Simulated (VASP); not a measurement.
# Cs7Pb8Cl24 (a cell with a defect) in VASP: single point with PBE

Aim: the single point of Cs7Pb8Cl24 (a cell with a defect) with PBE.

All numbers are computed with VASP 6.6.1; they aren't measurements. Logs are shortened: lines on timing, memory, paths and dates and some standing lists are left out, and cuts for length are marked.

### Step 1. The cell of the first run

The cell holds a defect, 39 atoms: a = 11.210 Å, b = 11.210 Å, c = 11.210 Å, α = 90.00°, β = 90.00°, γ = 90.00°.

### Step 2. Single point, PBE

The input, INCAR:

```
SYSTEM = Cs7Pb8Cl24
ALGO = Normal ; EDIFF = 1E-6
ENCUT = 520 ; GGA = PE
ISIF = 2 ; ISMEAR = 0
LASPH = .TRUE. ; LCHARG = .FALSE.
LREAL = Auto ; LUSENCCL = .FALSE.
LWAVE = .FALSE. ; NBANDS = 196
NELECT = 344.0 ; NELM = 100
PREC = Accurate ; SIGMA = 0.01
```

The input, KPOINTS:

```
k-points
0
G
  2 2 2
  0 0 0
```

The input, POSCAR:

```
Cs7Pb8Cl24
1.0
   11.2100000000      0.0000000000      0.0000000000
    0.0000000000     11.2100000000      0.0000000000
    0.0000000000      0.0000000000     11.2100000000
Cs Pb Cl
7 8 24
Direct
    0.0000000000      0.0000000000      0.5000000000
    0.0000000000      0.5000000000      0.0000000000
    0.0000000000      0.5000000000      0.5000000000
    0.5000000000      0.0000000000      0.0000000000
    0.5000000000      0.0000000000      0.5000000000
    0.5000000000      0.5000000000      0.0000000000
    0.5000000000      0.5000000000      0.5000000000
    0.2495345115      0.2495345115      0.2495345115
    0.2495345115      0.2495345115      0.7504654885
    0.2495345115      0.7504654885      0.2495345115
    0.2495345115      0.7504654885      0.7504654885
    0.7504654885      0.2495345115      0.2495345115
    0.7504654885      0.2495345115      0.7504654885
    0.7504654885      0.7504654885      0.2495345115
    0.7504654885      0.7504654885      0.7504654885
    0.2697844508      0.2697844508      0.0000000000
    0.2567466087      0.2567466087      0.5000000000
    0.2697844508      0.7302155492      0.0000000000
    0.2567466087      0.7432533913      0.5000000000
    0.7302155492      0.2697844508      0.0000000000
    0.7432533913      0.2567466087      0.5000000000
    0.7302155492      0.7302155492      0.0000000000
    0.7432533913      0.7432533913      0.5000000000
    0.0000000000      0.2697844508      0.2697844508
    0.0000000000      0.2697844508      0.7302155492
    0.0000000000      0.7302155492      0.2697844508
    0.0000000000      0.7302155492      0.7302155492
    0.5000000000      0.2567466087      0.2567466087
    0.5000000000      0.2567466087      0.7432533913
    0.5000000000      0.7432533913      0.2567466087
    0.5000000000      0.7432533913      0.7432533913
    0.2697844508      0.0000000000      0.2697844508
    0.2697844508      0.0000000000      0.7302155492
    0.2567466087      0.5000000000      0.2567466087
    0.2567466087      0.5000000000      0.7432533913
    0.7302155492      0.0000000000      0.2697844508
    0.7302155492      0.0000000000      0.7302155492
    0.7432533913      0.5000000000      0.2567466087
    0.7432533913      0.5000000000      0.7432533913
```

Potentials or basis: VASP PAW PBE potentials, release 64 (Cs_sv, Pb_d, Cl).

Launch:

```
> cat potpaw_PBE.64/Cs_sv/POTCAR potpaw_PBE.64/Pb_d/POTCAR potpaw_PBE.64/Cl/POTCAR > POTCAR
> mpirun -np 1 vasp_std > vasp.out
```

OUTCAR:

```text
SYSTEM = Cs7Pb8Cl24
   EDIFF = 1E-6
   ENCUT = 520
   GGA = PE
   ISIF = 2
   ISMEAR = 0
   LASPH = .TRUE.
   LREAL = Auto
   NELECT = 344.0
   NELM = 100
   PREC = Accurate

 ion  position               nearest neighbor table
   1  0.000  0.000  0.500-
   2  0.000  0.500  0.000-
   3  0.000  0.500  0.500-
   4  0.500  0.000  0.000-
   5  0.500  0.000  0.500-
   6  0.500  0.500  0.000-
   7  0.500  0.500  0.500-
   8  0.250  0.250  0.250-  17 2.81  28 2.81  34 2.81  16 2.82  32 2.82  24 2.82
   9  0.250  0.250  0.750-  17 2.81  29 2.81  35 2.81  16 2.82  33 2.82  25 2.82
  10  0.250  0.750  0.250-  19 2.81  30 2.81  34 2.81  18 2.82  32 2.82  26 2.82
  11  0.250  0.750  0.750-  19 2.81  31 2.81  35 2.81  18 2.82  33 2.82  27 2.82
  12  0.750  0.250  0.250-  21 2.81  28 2.81  38 2.81  20 2.82  36 2.82  24 2.82
  13  0.750  0.250  0.750-  21 2.81  29 2.81  39 2.81  20 2.82  37 2.82  25 2.82
  14  0.750  0.750  0.250-  23 2.81  30 2.81  38 2.81  22 2.82  36 2.82  26 2.82
  15  0.750  0.750  0.750-  23 2.81  31 2.81  39 2.81  22 2.82  37 2.82  27 2.82
  16  0.270  0.270  0.000-   8 2.82   9 2.82
  17  0.257  0.257  0.500-   8 2.81   9 2.81
  18  0.270  0.730  0.000-  10 2.82  11 2.82
  19  0.257  0.743  0.500-  10 2.81  11 2.81
  20  0.730  0.270  0.000-  12 2.82  13 2.82
  21  0.743  0.257  0.500-  12 2.81  13 2.81
[... 16 lines left out ...]
  38  0.743  0.500  0.257-  12 2.81  14 2.81
  39  0.743  0.500  0.743-  13 2.81  15 2.81

  LATTYP: Found a simple cubic cell.
 ALAT       =    11.2100000000

  Lattice vectors:

 A1 = (  11.2100000000,   0.0000000000,   0.0000000000)
 A2 = (   0.0000000000,  11.2100000000,   0.0000000000)
 A3 = (   0.0000000000,   0.0000000000,  11.2100000000)

Analysis of symmetry for initial positions (statically):
=====================================================================
 Subroutine PRICEL returns:
 Original cell was already a primitive cell.

 Routine SETGRP: Setting up the symmetry group for a
 simple cubic supercell.

 Subroutine GETGRP returns: Found 48 space group operations
 (whereof 48 operations were pure point group operations)
 out of a pool of 48 trial point group operations.

The static configuration has the point symmetry O_h .

Analysis of symmetry for dynamics (positions and initial velocities):
=====================================================================
 Subroutine PRICEL returns:
 Original cell was already a primitive cell.

 Routine SETGRP: Setting up the symmetry group for a
 simple cubic supercell.

 Subroutine GETGRP returns: Found 48 space group operations
 (whereof 48 operations were pure point group operations)
 out of a pool of 48 trial point group operations.

The dynamic configuration has the point symmetry O_h .

 Subroutine INISYM returns: Found 48 space group operations
 (whereof 48 operations are pure point group operations),
 and found     1 'primitive' translations

----------------------------------------------------------------------------------------

                                     Primitive cell

  volume of cell :    1408.6946

  direct lattice vectors                    reciprocal lattice vectors
    11.210000000  0.000000000  0.000000000     0.089206066  0.000000000  0.000000000
     0.000000000 11.210000000  0.000000000     0.000000000  0.089206066  0.000000000
     0.000000000  0.000000000 11.210000000     0.000000000  0.000000000  0.089206066

  length of vectors
    11.210000000 11.210000000 11.210000000     0.089206066  0.089206066  0.089206066

  position of ions in fractional coordinates (direct lattice)
     0.000000000  0.000000000  0.500000000
     0.000000000  0.500000000  0.000000000
     0.000000000  0.500000000  0.500000000
     0.500000000  0.000000000  0.000000000
     0.500000000  0.000000000  0.500000000
     0.500000000  0.500000000  0.000000000
[... 31 lines left out ...]
     0.743253391  0.500000000  0.256746609
     0.743253391  0.500000000  0.743253391

  ion indices of the primitive-cell ions
   primitive index   ion index
                 1           1
                 2           2
                 3           3
                 4           4
                 5           5
                 6           6
[... 31 lines left out ...]
                38          38
                39          39

----------------------------------------------------------------------------------------

 KPOINTS: k-points

Automatic generation of k-mesh.
 Grid dimensions read from file:
 generate k-points for:    2    2    2

 Generating k-lattice:

  Cartesian coordinates                     Fractional coordinates (reciprocal lattice)
     0.044603033  0.000000000  0.000000000     0.500000000  0.000000000  0.000000000
     0.000000000  0.044603033  0.000000000     0.000000000  0.500000000  0.000000000
     0.000000000  0.000000000  0.044603033     0.000000000  0.000000000  0.500000000

  Length of vectors
     0.044603033  0.044603033  0.044603033

  Shift w.r.t. Gamma in fractional coordinates (k-lattice)
     0.000000000  0.000000000  0.000000000

 Subroutine IBZKPT returns following result:
 ===========================================

 Found      4 irreducible k-points:

 Following reciprocal coordinates:
            Coordinates               Weight
  0.000000  0.000000  0.000000      1.000000
  0.500000  0.000000  0.000000      3.000000
  0.500000  0.500000  0.000000      3.000000
  0.500000  0.500000  0.500000      1.000000
   k-points           NKPTS =      4   k-points in BZ     NKDIM =      4   number of bands    NBANDS=    196
   number of dos      NEDOS =    301   number of ions     NIONS =     39
   total plane-waves  NPLWV = 592704
   dimension x,y,z NGX =    84 NGY =   84 NGZ =   84
   dimension x,y,z NGXF=   168 NGYF=  168 NGZF=  168
   ions per type =               7   8  24
   NGX,Y,Z   is equivalent  to a cutoff of  12.46, 12.46, 12.46 a.u.
   NGXF,Y,Z  is equivalent  to a cutoff of  24.91, 24.91, 24.91 a.u.
 SYSTEM =  Cs7Pb8Cl24
   PREC   = accura    normal or accurate (medium, high low for compatibility)
   ISTART =      0    job   : 0-new  1-cont  2-samecut
   ICHARG =      2    charge: 1-file 2-atom 10-const
   ISPIN  =      1    spin polarized calculation?
   LNONCOLLINEAR =      F non collinear calculations
   LSORBIT =      F    spin-orbit coupling
   LASPH  =      T    aspherical Exc in radial PAW
   ENCUT  =  520.0 eV  38.22 Ry    6.18 a.u.  20.84 20.84 20.84*2*pi/ulx,y,z
   NELM   =    100;   NELMIN=  2; NELMDL= -5     # of ELM steps
   EDIFF  = 0.1E-05   stopping-criterion for ELM
   LREAL  =      T    real-space projection
   EDIFFG = 0.1E-04   stopping-criterion for IOM
   NSW    =      0    number of steps for IOM
   IBRION =     -1    ionic relax: 0-MD 1-quasi-New 2-CG
   NFREE  =      0    steps in history (QN), initial steepest desc. (CG)
   ISIF   =      2    stress and relaxation
   ISYM   =      2    0-nonsym 1-usesym 2-fastsym
   POTIM  = 0.5000    time-step for ionic-motion
   TEBEG  =    0.0;   TEEND  =   0.0 temperature during run
   PSTRESS=    0.0 pullay stress
   NELECT =     344.0000    total number of electrons
   NUPDOWN=      -1.0000    fix difference up-down
   EMIN   =  10.00;   EMAX   =-10.00  energy-range for DOS
   EFERMI =   0.00;   METHOD = LEGACY
   ISMEAR =     0;   SIGMA  =   0.01  broadening in eV -4-tet -1-fermi 0-gaus
   EFERMI_NEDOS =   21; number of points for ismear=-14 and -15
   IALGO  =     38    algorithm
   IMIX   =      4    mixing-type and parameters
     AMIX     =   0.40;   BMIX     =  1.00
     AMIX_MAG =   1.60;   BMIX_MAG =  1.00
  volume/ion in A,a.u.               =      36.12       243.75
  Fermi-wavevector in a.u.,A,eV,Ry     =   1.023266  1.933693 14.246307  1.047074
  Thomas-Fermi vector in A             =   2.156991
   LORBIT       =      0    0 simple, 1 ext, 2 COOP (PROOUT), +10 PAW based schemes
   GGA     = PE    functional components
   LHFCALC =     F    Hartree Fock is set to
   AEXX    =    0.0000 exact exchange contribution
   IVDW    =     0    specifies the selected vdW correction
   LEPSILON=     F    determine dielectric tensor
   LRPA    =     F    only Hartree local field effects (RPA)
 non-spin polarized calculation
 Gauss-broadening in eV      SIGMA  =   0.01
  energy-cutoff  :      520.00
  volume of cell :     1408.69
 maximum number of plane-waves:     37993
 NGX is ok and might be reduce to    84
   NGX = 41   NGY = 41   NGZ = 41

 number of electron     344.0000047 magnetization

 Free energy of the ion-electron system (eV)
  ---------------------------------------------------
  ext. energy  EPLUGINS =         0.00000000
  ---------------------------------------------------
  free energy    TOTEN  =      -134.48877125 eV

  energy without entropy =     -134.48877125  energy(sigma->0) =     -134.48877125

 E-fermi :   1.4612     XC(G=0):  -7.6366

 val. band max:        1.3526629000   @ k =   0.0000   0.0000   0.0000
 cond. band min:       3.5809753067   @ k =   0.0000   0.0000   0.0000
 fundamental gap:      2.2283124067
 Fermi energy:         1.4612045319

 k-point     1 :       0.0000    0.0000    0.0000
  band No.  band energies     occupation
      1     -20.0488      2.00000
      2     -20.0486      2.00000
      3     -20.0486      2.00000
      4     -19.5760      2.00000
      5     -19.5504      2.00000
      6     -19.5502      2.00000
[... 176 lines left out ...]
    183       4.4906      0.00000
    184       4.4906      0.00000

 k-point     2 :       0.5000    0.0000    0.0000
  band No.  band energies     occupation
      1     -20.0487      2.00000
      2     -20.0487      2.00000
      3     -20.0486      2.00000
      4     -19.5759      2.00000
      5     -19.5503      2.00000
      6     -19.5503      2.00000
[... 176 lines left out ...]
    183       5.2893      0.00000
    184       5.4272      0.00000

 k-point     3 :       0.5000    0.5000    0.0000
  band No.  band energies     occupation
      1     -20.0487      2.00000
      2     -20.0487      2.00000
      3     -20.0487      2.00000
      4     -19.5759      2.00000
      5     -19.5503      2.00000
      6     -19.5503      2.00000
[... 176 lines left out ...]
    183       5.4508      0.00000
    184       5.4644      0.00000

 k-point     4 :       0.5000    0.5000    0.5000
  band No.  band energies     occupation
      1     -20.0487      2.00000
      2     -20.0487      2.00000
      3     -20.0487      2.00000
      4     -19.5758      2.00000
      5     -19.5503      2.00000
      6     -19.5503      2.00000
[... 176 lines left out ...]
    183       5.3186      0.00000
    184       5.3186      0.00000
 [bands above 184 left out]

------------------------ aborting loop because EDIFF is reached ----------------------------------------

  FORCE on cell =-STRESS in cart. coord.  units (eV):
  Direction    XX          YY          ZZ          XY          YZ          ZX
  --------------------------------------------------------------------------------------
  -------------------------------------------------------------------------------------
  Total       20.9611076     20.9611076     20.9611076     -0.0000000      0.0000000     -0.0000000
  in kB       23.8400944     23.8400944     23.8400944     -0.0000000      0.0000000     -0.0000000
  external PRESSURE =      23.8400944 kB  Pullay stress =       0.0000000 kB

 VOLUME and BASIS-vectors are now :
 -----------------------------------------------------------------------------
  energy-cutoff  :      520.00
  volume of cell :     1408.69
      direct lattice vectors                 reciprocal lattice vectors
    11.210000000  0.000000000  0.000000000     0.089206066  0.000000000  0.000000000
     0.000000000 11.210000000  0.000000000     0.000000000  0.089206066  0.000000000
     0.000000000  0.000000000 11.210000000     0.000000000  0.000000000  0.089206066

 POSITION                                       TOTAL-FORCE (eV/Angst)
 -----------------------------------------------------------------------------------
      0.00000      0.00000      5.60500         0.000000      0.000000      0.000000
      0.00000      5.60500      0.00000         0.000000      0.000000      0.000000
      0.00000      5.60500      5.60500         0.000000      0.000000      0.000000
      5.60500      0.00000      0.00000         0.000000      0.000000      0.000000
      5.60500      0.00000      5.60500         0.000000      0.000000      0.000000
      5.60500      5.60500      0.00000         0.000000      0.000000      0.000000
[... 31 lines left out ...]
      8.33187      5.60500      2.87813        -0.003169      0.000000      0.003169
      8.33187      5.60500      8.33187        -0.003169      0.000000     -0.003169
 -----------------------------------------------------------------------------------
    total drift:                               -0.000000      0.000000     -0.000000

  FREE ENERGIE OF THE ION-ELECTRON SYSTEM (eV)
  ---------------------------------------------------
  free  energy   TOTEN  =      -134.4887712480 eV

  energy  without entropy=     -134.4887712480  energy(sigma->0) =     -134.48877125
```

It took 88 s on 1 × NVIDIA H100 80GB with 1 thread of AMD EPYC 7R13 (Zen 3), shared host; peak memory 2.2 GiB.

What came out:

```
Free energy   : -134.4888 eV
Largest force : 0.004 eV/Å
```

Forces on the atoms (eV/Å):
```
Cs   0.000  0.000  0.000
Cs   0.000  0.000  0.000
Cs   0.000  0.000  0.000
Cs   0.000  0.000  0.000
Cs   0.000  0.000  0.000
Cs   0.000  0.000  0.000
Cs   0.000  0.000  0.000
Pb   0.000  0.000  0.000
Pb   0.000  0.000  0.000
Pb   0.000  0.000  0.000
Pb   0.000  0.000  0.000
Pb   0.000  0.000  0.000
Pb   0.000  0.000  0.000
Pb   0.000  0.000  0.000
Pb   0.000  0.000  0.000
Cl  -0.003 -0.003  0.000
Cl   0.003  0.003  0.000
Cl  -0.003  0.003  0.000
Cl   0.003 -0.003  0.000
Cl   0.003 -0.003  0.000
Cl  -0.003  0.003  0.000
Cl   0.003  0.003  0.000
Cl  -0.003 -0.003  0.000
Cl   0.000 -0.003 -0.003
Cl   0.000 -0.003  0.003
Cl   0.000  0.003 -0.003
Cl   0.000  0.003  0.003
Cl   0.000  0.003  0.003
Cl   0.000  0.003 -0.003
Cl   0.000 -0.003  0.003
Cl   0.000 -0.003 -0.003
Cl  -0.003  0.000 -0.003
Cl  -0.003  0.000  0.003
Cl   0.003  0.000  0.003
Cl   0.003  0.000 -0.003
Cl   0.003  0.000 -0.003
Cl   0.003  0.000  0.003
Cl  -0.003  0.000  0.003
Cl  -0.003  0.000 -0.003
```

Caveat: the cell carries a net charge on a neutralising background, which shifts energy and pressure; the cell is charged against a uniform background, so pressure and absolute levels hang on convention; spin-orbit coupling is left out, which moves the levels of the heavy elements.
